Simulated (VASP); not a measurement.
## HCl on the (0 0 1) face of TiS2

Aim: how strongly HCl binds to the (0 0 1) face of TiS2, and how it shifts the vacuum level. The molecule starts over a hollow site, tilted. The start is a cell from a database of measured crystal structures.

Method: revPBE with D3(BJ), no spin polarisation; plane waves and PAW (S, Ti), in the first sound run; inputs show where later runs differ, in VASP 6.6.1.

Most raw output is cut from this account.

The database entry behind the starting cell is an old determination (1949), so it need not match the best structure at ambient conditions.

**1. The starting structure**

The cell holds 12 atoms: 8 S and 4 Ti. Its edges and angles: a = 6.824 Å, b = 6.824 Å, c = 22.060 Å, α = 90.0°, β = 90.0°, γ = 120.0°. It derives from TiS2. the (0 0 1) slab of TiS2, cut from the database cell. Vacuum lies along c.

As a file:

```xyz
12
Lattice="6.8240 0.0000 0.0000 -3.4120 5.9098 0.0000 0.0000 0.0000 22.0599" Properties=species:S:1:pos:R:3
S     1.7060    0.9850    8.0900
S     0.0000    3.9398    8.0900
S     5.1180    0.9850    8.0900
S     3.4120    3.9398    8.0900
S     0.0000    1.9699   10.9375
S    -1.7060    4.9248   10.9375
S     3.4120    1.9699   10.9375
S     1.7060    4.9248   10.9375
Ti    0.0000    0.0000    9.5137
Ti   -1.7060    2.9549    9.5137
Ti    3.4120    0.0000    9.5137
Ti    1.7060    2.9549    9.5137
```

**2. Surface relaxation**

The free atoms relax, while those held by selective dynamics keep their cut positions.

Contents of INCAR:

```
SYSTEM = TiS2
PREC = Normal
ENCUT = 300
EDIFF = 1E-05
NELM = 120
ISMEAR = 0
SIGMA = 0.05
LREAL = Auto
ALGO = Fast
GGA = RE
IVDW = 12
LORBIT = 11
LWAVE = .FALSE.
LCHARG = .FALSE.
NCORE = 4
IBRION = 2
NSW = 40
ISIF = 2
EDIFFG = -0.03
POTIM = 0.4
IDIPOL = 3
LDIPOL = .TRUE.
DIPOL = 0.5 0.5 0.431
```

Contents of POSCAR:

```
TiS2
1.0
    6.8240011452      0.0000000000      0.0000000000
   -3.4120005726      5.9097583472      0.0000000000
    0.0000000000      0.0000000000     22.0599000000
S Ti
8 4
Selective dynamics
Direct
    0.3333333300      0.1666666700      0.3667287700  F F F
    0.3333333300      0.6666666700      0.3667287700  F F F
    0.8333333300      0.1666666700      0.3667287700  F F F
    0.8333333300      0.6666666700      0.3667287700  F F F
    0.1666666700      0.3333333300      0.4958091400  T T T
    0.1666666700      0.8333333300      0.4958091400  T T T
    0.6666666700      0.3333333300      0.4958091400  T T T
    0.6666666700      0.8333333300      0.4958091400  T T T
    0.0000000000      0.0000000000      0.4312689500  T T T
    0.0000000000      0.5000000000      0.4312689500  T T T
    0.5000000000      0.0000000000      0.4312689500  T T T
    0.5000000000      0.5000000000      0.4312689500  T T T
```

Contents of KPOINTS:

```
Automatic mesh
0
Gamma
3 3 1
0 0 0
```

Potentials, in the order of the species: S and Ti (PBE family, release 64).

The run is started by

```
$ mpirun -np 4 vasp_std
```

It took 26 s on 4 MPI ranks of Intel Xeon Platinum 8259CL at 2.50GHz (Skylake/Cascade Lake), shared host; peak memory 0.7 GiB; 1.7 min of CPU time.

This run has no spin polarisation, although Ti can carry a moment. LASPH is off, so gradient terms of the non-spherical density inside the spheres are left out; for open d or f shells this can shift gaps and moments. The PAW data sets were made with PBE, which is usual practice but a small mismatch for other functionals. The data set Ti keeps the semicore shell frozen, which is cheaper and a little less accurate. The run keeps the 6 symmetry operations of its start, so it cannot find a distortion of lower symmetry.

Step by step:

```csv
step,energy less that of the first step (eV),largest force (eV/Å)
1,0.0000,0.0597
2,-0.0005,0.0415
3,-0.0009,0.0530
4,-0.0013,0.0364
5,-0.0016,0.0087
```

The atoms that moved most (Å):

```csv
atom,dx,dy,dz,length
S8,0.000,0.000,-0.012,0.012
S7,0.000,0.000,-0.012,0.012
S6,0.000,0.000,-0.012,0.012
S5,0.000,0.000,-0.012,0.012
Ti12,0.000,0.000,-0.005,0.005
Ti11,0.000,0.000,-0.005,0.005
Ti10,0.000,0.000,-0.005,0.005
Ti9,0.000,0.000,-0.005,0.005
```

The relaxed structure:

```cif
data_structure
_symmetry_space_group_name_H-M 'P 1'
_symmetry_Int_Tables_number 1
_cell_length_a 6.8240
_cell_length_b 6.8240
_cell_length_c 22.0599
_cell_angle_alpha 90.000
_cell_angle_beta 90.000
_cell_angle_gamma 120.000
_cell_volume 889.64
loop_
_atom_site_label
_atom_site_type_symbol
_atom_site_fract_x
_atom_site_fract_y
_atom_site_fract_z
_atom_site_occupancy
S1 S 0.33333 0.16667 0.36673 1
S2 S 0.33333 0.66667 0.36673 1
S3 S 0.83333 0.16667 0.36673 1
S4 S 0.83333 0.66667 0.36673 1
S5 S 0.16667 0.33333 0.49525 1
S6 S 0.16667 0.83333 0.49525 1
S7 S 0.66667 0.33333 0.49525 1
S8 S 0.66667 0.83333 0.49525 1
Ti9 Ti 0.00000 0.00000 0.43102 1
Ti10 Ti 0.00000 0.50000 0.43102 1
Ti11 Ti 0.50000 0.00000 0.43102 1
Ti12 Ti 0.50000 0.50000 0.43102 1
```

Numbers from this step:

* electronic cycles: 50
* electrons: 64
* free energy (TOTEN): -82.0967 eV
* energy at zero smearing: -82.0892 eV
* Fermi energy: -3.203 eV
* metallic: yes
* dipole moment: 0, 0, -0.001041 e·Å

The run ended after 5 ionic steps, 0.002 eV below its first step, once the forces on the free atoms met EDIFFG = -0.03.

**3. Vacuum level and density of states**

A static run writes the electrostatic potential without exchange and correlation (LVHAR), which is flat in the vacuum and gives the level to count from. The dipole correction cancels the field that unlike faces would set up across the vacuum.

Contents of INCAR:

```
SYSTEM = TiS2
PREC = Normal
ENCUT = 300
EDIFF = 1E-06
NELM = 120
ISMEAR = 0
SIGMA = 0.05
LREAL = Auto
ALGO = Fast
GGA = RE
IVDW = 12
LORBIT = 11
LWAVE = .FALSE.
LCHARG = .TRUE.
IDIPOL = 3
LDIPOL = .TRUE.
DIPOL = 0.5 0.5 0.431
LVHAR = .TRUE.
LVACPOTAV = .TRUE.
LELF = .TRUE.
NEDOS = 1500
```

Contents of POSCAR:

```
TiS2
1.0
    6.8240011452      0.0000000000      0.0000000000
   -3.4120005726      5.9097583472      0.0000000000
    0.0000000000      0.0000000000     22.0599000000
S Ti
8 4
Direct
    0.3333333300      0.1666666700      0.3667287700
    0.3333333300      0.6666666700      0.3667287700
    0.8333333300      0.1666666700      0.3667287700
    0.8333333300      0.6666666700      0.3667287700
    0.1666666700      0.3333333300      0.4952479790
    0.1666666700      0.8333333300      0.4952479790
    0.6666666700      0.3333333300      0.4952479790
    0.6666666700      0.8333333300      0.4952479790
    0.0000000000      0.0000000000      0.4310198146
    0.0000000000      0.5000000000      0.4310198146
    0.5000000000      0.0000000000      0.4310198146
    0.5000000000      0.5000000000      0.4310198146
```

KPOINTS is that of step 2.

The run is started by

```
$ mpirun -np 4 vasp_std
```

The job ended after 17 s (4 MPI ranks; peak memory 0.7 GiB; 67 s of CPU time).

The DOS at the Fermi level is high for the number of transition-metal atoms. It is one value on this mesh and may be a narrow spike; if it stands, a magnetic instability is possible, which a run without spin can't show.

This step gave:

```
electronic cycles                          : 28
DOS at the Fermi level                     : 11.24 states/eV/cell
dipole moment                              : 0, 0, -8.14e-4 e·Å
vacuum levels                              : 2.466, 2.47 eV
work functions of the upper and lower face : 5.669, 5.673 eV
```

The density of states has structure finer than the step of the table below, so its rows give means over 0.5 eV, whole bins alone (the curve runs from -12.0 to 2.26 eV). Peaks (eV: height): total -2.77: 41.9, -2.43: 40.6, 0.71: 44.9, 1.43: 43.4; S s -11.92: 27.2; S p -4.07: 14.0, -2.77: 15.6, -2.43: 16.9, -1.87: 15.9; Ti s -4.69: 3.6, -4.37: 1.29, -4.23: 1.42, -3.72: 1.77; Ti p -4.07: 4.42, -2.46: 1.94, -1.87: 2.99, -1.40: 2.84.

Density of states against energy, zero at the Fermi level; means over each step; values in states/eV/cell:

```csv
energy (eV),total,S s,S p,Ti s,Ti p,Ti d
-6.0,0,0,0,0,0,0
-5.5,0.0577,2.5e-4,0.0189,0.00887,0,0.00722
-5.0,1.50,0.00832,0.489,0.224,0.00431,0.188
-4.5,8.90,0.142,2.96,0.980,0.206,1.23
-4.0,17.4,0.265,6.23,0.664,1.41,2.29
-3.5,5.63,0.119,1.95,0.236,0.152,1.40
-3.0,16.8,0.114,6.20,0.136,0.708,4.61
-2.5,17.7,0.143,6.94,0.322,0.753,4.89
-2.0,11.8,0.165,5.15,0.0837,0.821,1.77
-1.5,7.41,0.0365,3.69,0.0188,0.691,0.553
-1.0,7.98,0.0206,3.99,0,0.573,0.818
-0.5,3.8e-4,0,1.6e-4,0,2.6e-5,1.1e-4
0.0,4.85,0.0375,0.874,0.0831,0.0541,2.78
0.5,10.4,0.0377,0.822,0.0937,0.124,7.84
1.0,7.20,0.00776,1.08,0.0418,0.132,4.91
1.5,10.5,0.00479,1.04,0.00487,0.146,8.11
2.0,0,0,0,0,0,0
```

Zero at the Fermi level. The planar average of the electrostatic potential by height:

```csv
height (Å),planar average of the electrostatic potential (eV)
0.0,5.67
0.5,5.67
1.0,5.67
1.5,5.67
2.0,5.67
2.5,5.67
3.0,5.67
3.5,5.67
4.0,5.67
4.5,5.67
5.0,5.67
5.5,5.66
6.0,5.61
6.5,5.39
7.0,4.26
7.5,-1.69
8.0,-11.3
8.5,-8.76
9.0,-3.39
9.5,-3.85
10.0,-3.38
10.5,-8.52
11.0,-11.5
11.5,-2.04
12.0,4.17
12.5,5.37
13.0,5.61
13.5,5.66
14.0,5.67
14.5,5.67
15.0,5.67
15.5,5.67
16.0,5.67
16.5,5.67
17.0,5.67
17.5,5.67
18.0,5.67
18.5,5.67
19.0,5.67
19.5,5.67
20.0,5.67
20.5,5.67
21.0,5.67
21.5,5.67
```

Density of states in the PAW spheres, an atom over height of the layer and energy from the Fermi level.

Values in states/eV, 22 rows by 3 columns, each cell a mean:
```
0.04 1.04 0.04
0.13 0.80 0.13
0.00 0.01 0.00
0.31 0.27 0.31
0.49 0.29 0.49
0.51 0.36 0.51
0.74 0.70 0.74
0.51 0.69 0.51
1.19 2.24 1.20
0.45 0.75 0.45
0.33 0.59 0.34
0.68 0.92 0.68
0.56 0.79 0.57
0.33 0.52 0.34
0.05 0.09 0.05
0.02 0.03 0.02
0.00 0.00 0.00
0.00 0.00 0.00
0.00 0.00 0.00
0.00 0.00 0.00
0.00 0.00 0.00
0.00 0.00 0.00
```
Columns: height of the layer (Å) from 8.1 to 10.9; rows upwards: energy from the Fermi level (eV) from -7.9 to 0.5.

Valence density in the ca plane at fractional y = 0.000, with atoms of Ti within 0.2 Å of it. It is the smooth field of the valence electrons, not physical close to the nuclei.

Ten steps, logarithmic in the rise over the least value, from '0' (0.0 e/Å³) to '9' (1.0 e/Å³), each cell a mean:
```
00000000000000001234557998755432100000000000
00000000000000001345667777666542100000000000
00000000000000012456777666777653200000000000
00000000000000012467887666788764210000000000
00000000000000012467887666788764210000000000
00000000000000012467777666777754210000000000
00000000000000002356677767776543100000000000
00000000000000001234567888765432100000000000
00000000000000001234457999654421000000000000
00000000000000001234557998755432100000000000
00000000000000001345667777766542100000000000
00000000000000012456777666777653200000000000
00000000000000012467887666788764210000000000
00000000000000012467887666788764210000000000
00000000000000012467777666777754210000000000
00000000000000002356677667776543100000000000
00000000000000001234567888765432100000000000
00000000000000001234457999654421000000000000
```
Columns run along c (16.0 Å, from fractional 0.04 to 0.76 of the cell), rows up along a (6.8 Å). Atoms in or near the plane, at fractional coordinates: Ti at (0.43, 0.00), Ti at (0.43, 0.50).

ELF in the ca plane at fractional y = 0.000, with atoms of Ti within 0.2 Å of it. It is the smooth field of the valence electrons, not physical close to the nuclei.

Ten even steps from '0' (0.00) to '9' (0.80), each cell a mean:
```
00000000000000000001110000011100000000000000
00000000000000000124542101345421000000000000
00000000000000001468886213688763100000000000
00000000000000013789998425899986310000000000
00000000000000014799998525899986310000000000
00000000000000012579997314799975200000000000
00000000000000000245664101466532000000000000
00000000000000000012221000122210000000000000
00000000000000000000000000001000000000000000
00000000000000000001110000011100000000000000
00000000000000000124542101345421000000000000
00000000000000001468886213688763100000000000
00000000000000013789998425899986310000000000
00000000000000014799998525899986310000000000
00000000000000012579997314799975200000000000
00000000000000000245664101466532000000000000
00000000000000000012221000122210000000000000
00000000000000000000000000001000000000000000
```
Columns run along c (16.0 Å, from fractional 0.04 to 0.76 of the cell), rows up along a (6.8 Å). Atoms in or near the plane, at fractional coordinates: Ti at (0.43, 0.00), Ti at (0.43, 0.50).

Electrostatic potential energy in the ca plane at fractional y = 0.000, with atoms of Ti within 0.2 Å of it. With pseudopotentials it is smooth inside the atoms' cores, unlike the true potential.

Values in eV, 10 rows by 16 columns, each cell a mean:
```
  2   2   2   2   2   1  -8 -13  -7   1   2   2   2   2   2   2
  2   2   2   2   2  -1  -5  -7  -5  -1   2   2   2   2   2   2
  2   2   2   2   2  -3  -5  -2  -5  -2   2   2   2   2   2   2
  2   2   2   2   2   0  -5 -10  -5   0   2   2   2   2   2   2
  2   2   2   2   2   1  -9 -13  -8   1   2   2   2   2   2   2
  2   2   2   2   2   1  -8 -13  -7   1   2   2   2   2   2   2
  2   2   2   2   2  -1  -5  -7  -4  -1   2   2   2   2   2   2
  2   2   2   2   2  -3  -5  -2  -5  -2   2   2   2   2   2   2
  2   2   2   2   2   0  -5 -10  -5   0   2   2   2   2   2   2
  2   2   2   2   2   1  -9 -13  -8   1   2   2   2   2   2   2
```
Columns run along c (16.0 Å, from fractional 0.10 to 0.83 of the cell; values clipped at the 3rd and 97th percentile), rows up along a (6.8 Å). Atoms in or near the plane, at fractional coordinates: Ti at (0.43, 0.00), Ti at (0.43, 0.50).

The map of layer states is cut here 0.5 eV above the Fermi level, so it leaves out the states above that.

The vacuum level lies 5.67 eV above the Fermi level at the upper face; both faces agree, as the slab has next to no dipole.

The program found no field-free point at its default tolerance, but its printed level agrees with the flat part of the planar average.

On this mesh the fine structure of the density of states is sampling noise, and high empty states may be cut by the number of bands.

**4. The free molecule**

This step: revPBE with D3(BJ); plane waves and PAW (Cl, H) (VASP 6.6.1).

System of this step: HCl. The cell holds 2 atoms: 1 Cl and 1 H. Its edges and angles: a = 12.000 Å, b = 12.500 Å, c = 14.000 Å, α = 90.0°, β = 90.0°, γ = 90.0°. Vacuum lies along a, b and c.

The adsorption energy needs the molecule on its own, relaxed in a large box with the same cutoff and functional.

Contents of INCAR:

```
SYSTEM = HCl
PREC = Normal
ENCUT = 300
EDIFF = 1E-05
NELM = 120
ISMEAR = 0
SIGMA = 0.01
LREAL = Auto
ALGO = Fast
GGA = RE
IVDW = 12
LORBIT = 11
LWAVE = .FALSE.
LCHARG = .FALSE.
NCORE = 4
IBRION = 2
NSW = 40
ISIF = 2
EDIFFG = -0.03
POTIM = 0.4
ISYM = 0
```

Contents of POSCAR:

```
HCl
1.0
   12.0000000000      0.0000000000      0.0000000000
    0.0000000000     12.5000000000      0.0000000000
    0.0000000000      0.0000000000     14.0000000000
Cl H
1 1
Direct
    0.4909087700      0.4856806100      0.4567000000
    0.5090912300      0.5143193900      0.5433000000
```

Contents of KPOINTS:

```
Automatic mesh
0
Gamma
1 1 1
0 0 0
```

The projector-augmented-wave data sets are Cl and H (PBE family, release 64).

The run is started by

```
$ mpirun -np 4 vasp_gam
```

Wall time 8.2 s (4 MPI ranks); peak memory 0.84 GiB; 30 s of CPU time.

Step by step:

```csv
step,energy less that of the first step (eV),largest force (eV/Å)
1,0.0000,0.1819
2,0.0004,0.2274
3,-0.0006,0.0075
```

Numbers from this step:

```
electronic cycles                                     : 29
electrons                                             : 8
free energy (TOTEN)                                   : -6.106 eV
gap between the highest filled and lowest empty level : 6.783 eV
```

The run ended after 3 ionic steps, 0.001 eV below its first step, once the forces on the free atoms met EDIFFG = -0.03.

Energy at zero smearing: -6.10640 eV.

**5. Relaxing the adsorbed molecule**

This step: revPBE with D3(BJ), no spin polarisation; plane waves and PAW (S, Ti, Cl, H) (VASP 6.6.1).

System of this step: Ti4HS8Cl. The cell holds 14 atoms: 8 S, 4 Ti, 1 Cl and 1 H. Its edges and angles: a = 6.824 Å, b = 6.824 Å, c = 22.060 Å, α = 90.0°, β = 90.0°, γ = 120.0°. It derives from TiS2. HCl (tilted) over a hollow site of the (0 0 1) slab of TiS2, cut from the database cell. Vacuum lies along c.

The molecule is set on the slab as cut, not on the relaxed one, and relaxes with the free layers. ISYM = 0 lifts the symmetry, but a start on a mirror plane can still stay on it.

Contents of INCAR:

```
SYSTEM = Ti4HS8Cl
PREC = Normal
ENCUT = 300
EDIFF = 1E-05
NELM = 120
ISMEAR = 0
SIGMA = 0.05
LREAL = Auto
ALGO = Fast
GGA = RE
IVDW = 12
LORBIT = 11
LWAVE = .FALSE.
LCHARG = .FALSE.
NCORE = 4
IBRION = 2
NSW = 60
ISIF = 2
EDIFFG = -0.03
POTIM = 0.4
IDIPOL = 3
LDIPOL = .TRUE.
DIPOL = 0.5 0.5 0.456
ISYM = 0
```

Contents of POSCAR:

```
Ti4HS8Cl
1.0
    6.8240011452      0.0000000000      0.0000000000
   -3.4120005726      5.9097583472      0.0000000000
    0.0000000000      0.0000000000     22.0599000000
S Ti Cl H
8 4 1 1
Selective dynamics
Direct
    0.3333333300      0.1666666700      0.3667287700  F F F
    0.3333333300      0.6666666700      0.3667287700  F F F
    0.8333333300      0.1666666700      0.3667287700  F F F
    0.8333333300      0.6666666700      0.3667287700  F F F
    0.1666666700      0.3333333300      0.4958091400  T T T
    0.1666666700      0.8333333300      0.4958091400  T T T
    0.6666666700      0.3333333300      0.4958091400  T T T
    0.6666666700      0.8333333300      0.4958091400  T T T
    0.0000000000      0.0000000000      0.4312689500  T T T
    0.0000000000      0.5000000000      0.4312689500  T T T
    0.5000000000      0.0000000000      0.4312689500  T T T
    0.5000000000      0.5000000000      0.4312689500  T T T
    0.8333333300      0.6666666700      0.5783117800  T T T
    0.8955947600      0.7272418600      0.6332712300  T T T
```

Contents of KPOINTS:

```
Automatic mesh
0
Gamma
3 3 1
0 0 0
```

Potentials, in the order of the species: S, Ti, Cl and H (PBE family, release 64).

The run is started by

```
$ mpirun -np 4 vasp_std
```

Wall time 6.5 min (4 MPI ranks); peak memory 0.71 GiB.

The gap is read on the k-mesh alone, so it is an upper bound where the band edges lie off the mesh.

Relaxation path (22 of 57):

```csv
step,energy less that of the first step (eV),largest force (eV/Å)
1,0.0000,2.8258
4,-0.4983,2.7742
6,-0.7380,1.1416
9,-1.0139,0.8893
12,-1.1655,0.7386
14,-1.1870,0.6381
17,-1.3066,0.5079
20,-1.3259,0.2713
22,-1.3322,0.2727
25,-1.3350,0.1002
28,-1.3378,0.0713
30,-1.3386,0.1347
33,-1.3397,0.1533
36,-1.3413,0.1050
38,-1.3429,0.1222
41,-1.3437,0.0519
44,-1.3444,0.0690
46,-1.3448,0.0554
49,-1.3456,0.0586
52,-1.3461,0.0319
54,-1.3462,0.0434
57,-1.3464,0.0168
```

The atoms that moved most (Å):

```csv
atom,dx,dy,dz,length
Cl13,-0.089,-0.362,1.287,1.340
H14,0.137,0.390,0.558,0.694
Ti9,0.054,-0.095,-0.004,0.109
Ti12,-0.107,-0.001,-0.002,0.107
Ti11,0.055,0.085,-0.015,0.103
S7,0.016,-0.027,-0.008,0.033
S6,-0.026,-0.008,0.002,0.027
S5,0.009,0.025,0.005,0.027
```

Final coordinates:

```
S Ti Cl H
1.0
     6.82400    0.00000    0.00000
    -3.41200    5.90976    0.00000
     0.00000    0.00000   22.05990
S Ti Cl H
8 4 1 1
Direct
  0.33333 0.16667 0.36673
  0.33333 0.66667 0.36673
  0.83333 0.16667 0.36673
  0.83333 0.66667 0.36673
  0.17012 0.33759 0.49604
  0.16216 0.83203 0.49589
  0.66675 0.32873 0.49546
  0.66623 0.83322 0.49491
  0.99980 0.98387 0.43111
  0.99904 0.49978 0.43149
  0.51531 0.01437 0.43058
  0.48424 0.49989 0.43117
  0.78964 0.60548 0.63665
  0.94867 0.79324 0.65854
```

A gap read on the k-mesh alone can miss the band edges.

This step gave:

```
electronic cycles              : 457
electrons                      : 72
free energy (TOTEN)            : -88.4393 eV
Fermi energy                   : -2.953 eV
metallic                       : no
dipole moment                  : 0, 0, -0.08782 e·Å
gap on the k-mesh              : 0.2866 eV
least direct gap on the k-mesh : 0.2866 eV
```

The run ended after 57 ionic steps, 1.346 eV below its first step, once the forces on the free atoms met EDIFFG = -0.03.

VASP counts the dipole in electrons times Å, so a positive number points the physical dipole along −c.

[end of part 1 of 2]

[Lines on the potential files, build, host, timing and source positions are cut from VASP's logs without a mark.]

[Logs are printed without paths, hosts, clocks, repeated set-up lines and the standing remarks that a program may print on its own settings, such as how far it seeks lower states.]

[Hosts, paths, dates, database ids (printed as entryN), source tags and the programs' standing remarks are cut or masked in the printed files.]

[Runs that stopped without an error message from VASP are left out.]

[In band tables of VASP the shares of atoms and orbitals are scaled to a sum of 1 inside the atoms' spheres.]
